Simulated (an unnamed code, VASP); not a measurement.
**AgGeI3 in two plane-wave programs**

Aim: how closely do two programs agree when they are given the same cell, functional and k mesh? The cell is invented: As first built, before any earlier steps moved the atoms (in the runner's words): it takes the CsGeBr3 structure with some of its atoms replaced by other elements, volume scaled by an estimate. It may not be a known or stable phase. The cell is taken from a series of VASP runs on this material, whose earlier steps may have relaxed, scaled or displaced it; both programs get it as it stands.

Program: the unnamed code. Level of theory: plane waves, with VASP 6.6.1 beside it; single point at PBE, band structure at PBE and electric field gradients at PBE. Results are calculated unless marked as measured.

### 1. Starting point

Symmetry: R3m, No. 160, trigonal system. The conventional cell has a = 8.735 Å, b = 8.735 Å, c = 11.866 Å, α = 90.00°, β = 90.00°, γ = 120.00°. I has 1 Ge at 2.77 Å and 1 Ag at 2.79 Å nearest. Nearest to Ag lie 3 I at 2.79 Å and 1 Ge at 3.08 Å. Nearest to Ge lie 3 I at 2.77 Å and 1 Ag at 3.08 Å. As first built, before any earlier steps moved the atoms (in the runner's words): sites of the CsGeBr3 structure (space group 160) filled with other elements, volume scaled by an estimate. Farther neighbours and most contacts between anions are not listed.

Structure file:

```cif
data_structure
_symmetry_space_group_name_H-M 'P 1'
_symmetry_Int_Tables_number 1
_cell_length_a 6.4095
_cell_length_b 6.4095
_cell_length_c 6.4095
_cell_angle_alpha 85.914
_cell_angle_beta 85.914
_cell_angle_gamma 85.914
_cell_volume 261.39
loop_
_atom_site_label
_atom_site_type_symbol
_atom_site_fract_x
_atom_site_fract_y
_atom_site_fract_z
_atom_site_occupancy
I1 I 0.09393 0.55475 0.55475 1
I2 I 0.55475 0.55475 0.09393 1
I3 I 0.55475 0.09393 0.55475 1
Ag4 Ag 0.78693 0.78693 0.78693 1
Ge5 Ge 0.52764 0.52764 0.52764 1
```

### 2. VASP: single point, PBE

With cell and atoms fixed, the geometry can't cause a difference; cores, projectors, grids and the points listed under the comparison can.

Lines of VASP's logs that name or quote its potential files are left out.

INCAR

```
SYSTEM = AgGeI3
PREC = Accurate
ENCUT = 410
EDIFF = 1E-06
NELM = 100
ISMEAR = -1
SIGMA = 0.05
LREAL = .FALSE.
ALGO = Normal
GGA = PE
NBANDS = 29
LORBIT = 11
LWAVE = .FALSE.
LCHARG = .TRUE.
ISIF = 2
LELF = .TRUE.
LVHAR = .TRUE.
```

POSCAR

```
AgGeI3
1.0
    4.3677381559      2.5217144412      3.9553769861
   -4.3677381559      2.5217144412      3.9553769861
    0.0000000000     -5.0434288825      3.9553769861
I Ag Ge
3 1 1
Direct
    0.0939334019      0.5547459791      0.5547459788
    0.5547459788      0.5547459788      0.0939334023
    0.5547459791      0.0939334019      0.5547459788
    0.7869315498      0.7869315498      0.7869315498
    0.5276430904      0.5276430904      0.5276430904
```

KPOINTS

```
Automatic mesh
0
Gamma
4 4 4
0 0 0
```

PAW data sets: I, Ag and Ge_d (PBE family, release 64).

The run is started by

```console
mpirun -np 2 vasp_std
```

Numbers of over 12 decimals in the logs are rounded to 6 here.

The program printed:

```text
[banner, memory and clock lines left out]
running    2 mpi-ranks, on    1 nodes
 distrk:  each k-point on    2 cores,    1 groups
 distr:  one band on    1 cores,    2 groups

 POSCAR found type information on POSCAR I AgGe
 POSCAR found :  3 types and       5 ions
 LDA part: xc-table for (Slater+PW92), standard interpolation
|                                                                             |
|           W    W    AA    RRRRR   N    N  II  N    N   GGGG   !!!           |
|           W    W   A  A   R    R  NN   N  II  NN   N  G    G  !!!           |
|           W    W  A    A  R    R  N N  N  II  N N  N  G       !!!           |
|           W WW W  AAAAAA  RRRRR   N  N N  II  N  N N  G  GGG   !            |
|           WW  WW  A    A  R   R   N   NN  II  N   NN  G    G                |
|           W    W  A    A  R    R  N    N  II  N    N   GGGG   !!!           |
|                                                                             |
|     The number of bands has been changed from the values supplied in        |
|     The orbitals not found in the WAVECAR file will be initialized with     |
|     random numbers, which is usually adequate. For correlated               |
|     calculations, however, you should redo the groundstate calculation.     |
|     I found NBANDS = 29. Now, NBANDS = 30.                                  |
|                                                                             |

 POSCAR, INCAR and KPOINTS ok, starting setup
 FFT: planning ... GRIDC
 FFT: planning ... GRID_SOFT
 FFT: planning ... GRID
 WAVECAR not read
 entering main loop
       N       E                     dE             d eps       ncg     rms          rms(c)
DAV:   1     0.314044057869E+03    0.31404E+03   -0.17149E+04   902   0.144E+03
DAV:   2     0.259816195912E+02   -0.28806E+03   -0.27664E+03   926   0.364E+02
DAV:   3    -0.114119121887E+02   -0.37394E+02   -0.37064E+02   938   0.110E+02
DAV:   4    -0.130172280358E+02   -0.16053E+01   -0.16024E+01   936   0.272E+01
DAV:   5    -0.130953263026E+02   -0.78098E-01   -0.78094E-01  1098   0.590E+00    0.636E+00
DAV:   6    -0.127170943582E+02    0.37823E+00   -0.78540E-01   894   0.116E+01    0.478E+00
DAV:   7    -0.127138258386E+02    0.32685E-02   -0.58473E-01   876   0.331E+00    0.233E+00
DAV:   8    -0.127108253680E+02    0.30005E-02   -0.36844E-02   894   0.161E+00    0.100E+00
DAV:   9    -0.127114709679E+02   -0.64560E-03   -0.67452E-03   900   0.773E-01    0.205E-01
DAV:  10    -0.127115018940E+02   -0.30926E-04   -0.11053E-03   876   0.300E-01    0.732E-02
DAV:  11    -0.127116548236E+02   -0.15293E-03   -0.56131E-04   828   0.169E-01    0.661E-02
DAV:  12    -0.127116293042E+02    0.25519E-04   -0.12900E-04   932   0.106E-01    0.370E-02
DAV:  13    -0.127116399223E+02   -0.10618E-04   -0.23618E-05   840   0.333E-02    0.941E-03
DAV:  14    -0.127116389017E+02    0.10206E-05   -0.39623E-06   814   0.209E-02    0.190E-03
DAV:  15    -0.127116390288E+02   -0.12707E-06   -0.12636E-06   550   0.658E-03
   1 F= -.12711639E+02 E0= -.12711599E+02  d E =-.801587E-04
```

Parts of OUTCAR (step 2):

```text
ion  position               nearest neighbor table
   1  0.094  0.555  0.555-   5 2.77   4 2.79
   2  0.555  0.555  0.094-   5 2.77   4 2.79
   3  0.555  0.094  0.555-   5 2.77   4 2.79
   4  0.787  0.787  0.787-   2 2.79   1 2.79   3 2.79   5 3.08
   5  0.528  0.528  0.528-   2 2.77   1 2.77   3 2.77   4 3.08

  LATTYP: Found a trigonal (rhomboedric) cell.
 ALAT       =     6.4094607748
 COS(alpha) =     0.0712470698

 Subroutine GETGRP returns: Found  6 space group operations
 (whereof  6 operations were pure point group operations)

The static configuration has the point symmetry C_3v.

 Found     13 irreducible k-points:

   k-points           NKPTS =     13   k-points in BZ     NKDIM =     13   number of bands    NBANDS=     30

   dimension x,y,z NGX =    42 NGY =   42 NGZ =   42
   dimension x,y,z NGXF=    84 NGYF=   84 NGZF=   84

   ENCUT  =  410.0 eV  30.13 Ry    5.49 a.u.  10.58 10.58 10.58*2*pi/ulx,y,z

   NELECT =      46.0000    total number of electrons

 k-points in reciprocal lattice and weights: Automatic mesh
   0.00000000  0.00000000  0.00000000       0.016
   0.25000000  0.00000000  0.00000000       0.094
   0.50000000  0.00000000  0.00000000       0.047
   0.25000000  0.25000000  0.00000000       0.094
   0.50000000  0.25000000  0.00000000       0.188
  -0.25000000  0.25000000  0.00000000       0.094
   0.50000000  0.50000000  0.00000000       0.047
   0.25000000  0.25000000  0.25000000       0.031
   0.50000000  0.25000000  0.25000000       0.094
  -0.25000000  0.25000000  0.25000000       0.094
   0.50000000  0.50000000  0.25000000       0.094
  -0.25000000  0.50000000  0.25000000       0.094
   0.50000000  0.50000000  0.50000000       0.016

 average (electrostatic) potential at core
       1 -95.1844       2 -95.1844       3 -95.1844       4 -77.8364       5 -79.2244

 E-fermi :   0.1627

 k-point     1 :       0.0000    0.0000    0.0000
  band No.  band energies     occupation
    ...
     19      -1.3809      2.00000
     20      -0.9890      2.00000
     21      -0.7878      2.00000
     22      -0.5143      2.00000
     23      -0.5143      2.00000
     24       2.4129      0.00000
     25       3.9362      0.00000
     26       4.4168      0.00000
     27       4.4168      0.00000
     28       5.3428      0.00000
    ...

 k-point     2 :       0.2500    0.0000    0.0000
  band No.  band energies     occupation
    ...
     19      -1.3714      2.00000
     20      -1.0169      2.00000
     21      -0.9489      2.00000
     22      -0.7338      2.00000
     23      -0.5316      2.00000
     24       2.7725      0.00000
     25       3.3391      0.00000
     26       4.1812      0.00000
     27       4.4460      0.00000
     28       5.1913      0.00000
    ...

 k-point     3 :       0.5000    0.0000    0.0000
  band No.  band energies     occupation
    ...
     19      -1.2932      2.00000
     20      -1.1890      2.00000
     21      -1.1623      2.00000
     22      -0.7020      2.00000
     23      -0.5386      2.00000
     24       2.1393      0.00000
     25       3.3380      0.00000
     26       4.2520      0.00000
     27       4.4688      0.00000
     28       5.2805      0.00000
    ...

  Total       -0.0001435     -0.0001435      0.0468218      0.0000000     -0.0000000      0.0000000
  in kB       -0.0008798     -0.0008798      0.2869900      0.0000000     -0.0000000      0.0000000
  external PRESSURE =       0.0950768 kB  Pullay stress =       0.0000000 kB

  energy-cutoff  :      410.00
  volume of cell :      261.39
      direct lattice vectors                 reciprocal lattice vectors
     4.367738156  2.521714441  3.955376986     0.114475727  0.066092601  0.084273467
    -4.367738156  2.521714441  3.955376986    -0.114475727  0.066092601  0.084273467
     0.000000000 -5.043428882  3.955376986     0.000000000 -0.132185202  0.084273467

 POSITION                                       TOTAL-FORCE (eV/Angst)
 -----------------------------------------------------------------------------------
     -2.01271     -1.16204      4.76000        -0.003345     -0.001931      0.004576
      0.00000      2.32408      4.76000         0.000000      0.003863      0.004576
      2.01271     -1.16204      4.76000         0.003345     -0.001931      0.004576
      0.00000     -0.00000      9.33783         0.000000      0.000000     -0.009751
      0.00000     -0.00000      6.26108         0.000000      0.000000     -0.003977
 -----------------------------------------------------------------------------------
    total drift:                               -0.000000     -0.000003     -0.000830

  FREE ENERGIE OF THE ION-ELECTRON SYSTEM (eV)
  ---------------------------------------------------
  free  energy   TOTEN  =       -12.7116390288 eV

  energy  without entropy=      -12.7115588701  energy(sigma->0) =      -12.71159895

 total charge
# of ion       s       p       d       tot
------------------------------------------
    1        1.510   2.755   0.018   4.284
    2        1.510   2.755   0.018   4.284
    3        1.510   2.755   0.018   4.284
    4        0.305   0.184   9.284   9.772
    5        1.334   0.721  10.010  12.064
--------------------------------------------------
tot          6.170   9.171  19.348  34.689

[... 3 further parts left out ...]
```

The run ends at a pressure of 0.01 GPa, with forces up to 0.0098 eV/Å.

### 3. The unnamed code: single point, PBE

The unnamed code runs on its default PAW (the set named soft_2) files.

The same cell, functional, mesh and smearing now go to the unnamed code, which takes its cutoff from its data sets.

input.yaml

```yaml
crystal:
  lattice:
    - [4.3677381559, 2.5217144412, 3.9553769861]
    - [-4.3677381559, 2.5217144412, 3.9553769861]
    - [0.0, -5.0434288825, 3.9553769861]
  atoms:
    - { symbol: I, position: [0.0939334019, 0.5547459791, 0.5547459788] }
    - { symbol: I, position: [0.5547459788, 0.5547459788, 0.0939334023] }
    - { symbol: I, position: [0.5547459791, 0.0939334019, 0.5547459788] }
    - { symbol: Ag, position: [0.7869315498, 0.7869315498, 0.7869315498] }
    - { symbol: Ge, position: [0.5276430904, 0.5276430904, 0.5276430904] }
hamiltonian:
  xc: pbe
  pseudopotentials: { kind: paw }
kpoints:
  mp_grid: { grid: [4, 4, 4] }
scf:
  occupations: { method: fermi_dirac, width: 0.05 }
  n_extra_bands: 5
output:
  forces: true
  stress: true
  eigenvalues: true
```

The run is started by

```console
dft run input.yaml --threads 2 --pin off --max-ram 4608MiB --backend cpu --events-out ev --progress --plain --runs-dir out
```

The program printed:

```text
scf.n_extra_bands = 5 over 42 filled bands (N_el = 84.0): the run solves 47 bands
Engine: dft, x86_64-unknown-linux-gnu
Pseudopotentials: kind: paw
Pseudopotential: I, paw, valence charge 17, recommended cutoff 420 eV (normal), I.paw
Pseudopotential: Ag, paw, valence charge 19, recommended cutoff 420 eV (normal), Ag.paw
Pseudopotential: Ge, paw, valence charge 14, recommended cutoff 420 eV (normal), Ge.paw
Functional definition: PBE
  parameter kappa = 0.804
  parameter beta = 0.066725
  exchange = pbe_x(kappa = kappa, mu = beta*pi^2/3)
  correlation = pbe_c(beta = beta)
Crystal: 5 atoms, lattice volume = 261.392 Å³
Basis set: ecut = 420 eV, 5161 PW (Γ), exchange–correlation on 90×90×90 points (8 copies of the dense FFT grid, shifted against one another)
Bands: 47, of which v1, the nominal top of the filled ones, is band 42 counted from 1 (41 counted from 0)
Symmetry: 6 space group operations
Space group: R3m (ITA 160), of the structure as read, at distance tolerance 6.4e-5 Å
k-points: 13 of 64 (time reversal used)
Non-local potential: I, projectors of the file, l = 0: 2, l = 1: 2, l = 2: 2, l = 3: 2
Non-local potential: Ag, projectors of the file, l = 0: 3, l = 1: 2, l = 2: 2, l = 3: 1
Non-local potential: Ge, projectors of the file, l = 0: 2, l = 1: 2, l = 2: 3, l = 3: 1
PAW form: soft (Blöchl's): semilocal exchange-correlation on the pseudo side does not see the compensation charge
PAW one-centre angular grid: I, 590 points (default); XC on 64 Gauss nodes
PAW one-centre angular grid: Ag, 590 points (default); XC on 64 Gauss nodes
PAW one-centre angular grid: Ge, 590 points (default); XC on 64 Gauss nodes
Initial density: superposition of atomic densities (neutral atoms: chi_scale 0, normalization atom), corrected by the library's trained network
Initial wavefunctions: pseudopotential atomic-orbital guess
Functional: x = pbe(κ = 0.804, μ = 0.219515), c = pbe(β = 0.066725)
SCF iter   1: F=—  HF=-34425.179887 eV  |F-HF|=—  |Δ(HF+E_count)|=         —  Δρ=1.76e-3  dr2=2.51e-2  ethr=1.77e-3  ⟨swp⟩=8.9  Hψ=2660  notcnv=0
preconditioner: auto → Resta (q_TF=auto, 2.258 Å⁻¹)  ε∞=4.2  [insulator: Δε(μ)=0.626 eV  Ē_g=7.717 eV  σ=0.050 eV  W_gap=1.00  n_scr=44 (ndim 8)  ℏωp=13.8 eV  f_vac=0.363  D(μ)=0.00/eV (n_scr^D=0)  ε∞_Penn≈4.2  vacuum switching on, ρ_ref=4.3e-3 e/Å³]
SCF iter   2: F=—  HF=-34425.175596 eV  |F-HF|=—  |Δ(HF+E_count)|=   4.29e-3  Δρ=9.02e-4  dr2=4.40e-3  ethr=2.99e-5  ⟨swp⟩=2.1  Hψ=1078  notcnv=0  defer=10
SCF iter   3: F=—  HF=-34425.175303 eV  |F-HF|=—  |Δ(HF+E_count)|=   2.93e-4  Δρ=3.59e-4  dr2=5.03e-4  ethr=5.24e-6  ⟨swp⟩=2.0  Hψ=845  notcnv=0  defer=10
SCF iter   4: F=—  HF=-34425.175426 eV  |F-HF|=—  |Δ(HF+E_count)|=   1.23e-4  Δρ=1.33e-4  dr2=6.36e-5  ethr=5.99e-7  ⟨swp⟩=2.0  Hψ=1056  notcnv=0  defer=10
SCF iter   5: F=—  HF=-34425.175406 eV  |F-HF|=—  |Δ(HF+E_count)|=   1.99e-5  Δρ=4.21e-5  dr2=5.76e-6  ethr=7.57e-8  ⟨swp⟩=2.0  Hψ=815  notcnv=0  defer=10
SCF iter   6: F=—  HF=-34425.175409 eV  |F-HF|=—  |Δ(HF+E_count)|=   3.48e-6  Δρ=1.38e-5  dr2=4.74e-7  ethr=6.86e-9  ⟨swp⟩=2.0  Hψ=901  notcnv=0  defer=10
SCF iter   7: F=—  HF=-34425.175410 eV  |F-HF|=—  |Δ(HF+E_count)|=   8.20e-7  Δρ=6.80e-6  dr2=9.36e-8  ethr=1.19e-10  ⟨swp⟩=11.4  Hψ=2853  notcnv=0
SCF iter   8: F=-34425.175410 eV  HF=-34425.175410 eV  |F-HF|=1.58e-8  |Δ(HF+E_count)|=   2.69e-8  Δρ=1.67e-6  dr2=9.03e-9  ethr=1.11e-10  ⟨swp⟩=4.7  Hψ=2160  notcnv=0
SCF 1 converged in 8 iterations: F = -34425.175410 eV  dr2 = 9.03e-9
  greatest PAW one-centre occupation: 1.000 electrons in one spin orbital (limit 2), on the Ag atom at site 3 (counted from 0), in its partial waves of l = 0
SCF converged after 8 iterations
Free energy (F): -34425.175410 eV
Harris-Foulkes:  -34425.175410 eV  (|F-HF|=1.58e-8)
Internal energy: -34425.175334 eV  (E = F + TS)
E sigma→0 (E₀):  -34425.175372 eV
Entropy (-TS):   -0.000076 eV (-0.015 meV/atom)
Fermi energy:    2.194988 eV
--- Per-component energies (eV) ---
  E_band       = -2053.092155
  E_kinetic    = 1200.391325
  E_local      = -16079.858795  (includes V_loc(G=0)·N_el)
  E_nonlocal   = 223.428823
  E_hartree    = 7624.629649
  E_xc         = -640.431015
  E_vxc        = -679.127616  (∫ρ·V_xc dr)
  E_paw        = -20367.278116  (= ΣΔE_a)
  E_vpaw       = -1967.184894  (= ΣTr[D̂ρ^β])
  E_aug_tail   = 0.000529  (compensation charges beyond the density's cutoff)
  E_ewald      = -6386.057733
  E_smearing   = -0.000076  (= −TS)
  E_closure    = 0.000000  (closes the sum)
  Σ components = -34425.175410   (vs F -34425.175410, Δ=0.00e0)
--- Forces (eV/Å), atoms counted from 1 ---
  atom   1  I      0.00556705     0.00321414     0.00306400
  atom   2  I      0.00000000    -0.00642828     0.00306400
  atom   3  I     -0.00556705     0.00321414     0.00306400
  atom   4  Ag     0.00000000     0.00000000    -0.00210276
  atom   5  Ge    -0.00000000     0.00000000    -0.00705209
  max |Σ_I F_I| component: 3.72e-5 eV/Å
--- Stress (GPa, compression-positive) ---
        0.067227       0.000000      -0.000000
        0.000000       0.067227      -0.000000
       -0.000000      -0.000000       0.088502
  P = ⅓ Tr σ = 0.0743 GPa (0.743 kbar)
--- Band table (eV; the first three rows and the last of 13) ---
  k-point 0: bands = [... 38 lower, 1.0444, 1.2440, 1.5187, 1.5187, 4.4510, 5.9747, 6.4532, 6.4532, ... 1 higher]
  k-point 1: bands = [... 38 lower, 1.0169, 1.0830, 1.2985, 1.5014, 4.8105, 5.3746, 6.2190, 6.4811, ... 1 higher]
  k-point 2: bands = [... 38 lower, 0.8430, 0.8716, 1.3279, 1.4944, 4.1744, 5.3771, 6.2896, 6.5030, ... 1 higher]
  k-point 12: bands = [... 38 lower, 1.5306, 1.6965, 1.6965, 1.8780, 2.4836, 3.9627, 3.9627, 5.5569, ... 1 higher]
```

Wall time 3.8 s (2 threads of Intel Xeon 6975P-C (Granite Rapids), shared host); peak memory 0.59 GiB; 7.2 s of CPU time.

The run ends at a pressure of 0.07 GPa, with forces up to 0.0071 eV/Å.

### 4. Comparison

Known differences besides the potentials themselves: the data sets hold 84 valence electrons in the unnamed code (default PAW (the set named soft_2) files) and 46 in VASP; the cutoff is 420 eV in the unnamed code and 410 eV in VASP; VASP leaves aspherical gradient terms in its spheres out (LASPH is not set), the unnamed code keeps them. Total energies have different zeros and are not compared.

The two programs side by side:

```csv
quantity,unnamed code,VASP,difference
pressure (GPa),0.07,0.01,+0.06
gap on the k mesh (eV),0.606,0.599,+0.007
```

At this near-relaxed geometry the largest component of a force difference is 10 meV/Å. A gap on the mesh is an upper bound, since the band edges may lie between its points. The unnamed code's pressure holds a Pulay correction of 0.02 GPa; VASP's holds none.

[end of part 1 of 2]

[Lines on the potential files, build, host, timing and source positions are cut from VASP's logs without a mark.]

[Logs are printed without paths, hosts, clocks, repeated set-up lines and the standing remarks that a program may print on its own settings, such as how far it seeks lower states.]

[Hosts, paths, dates, database ids (printed as entryN), source tags and the programs' standing remarks are cut or masked in the printed files.]
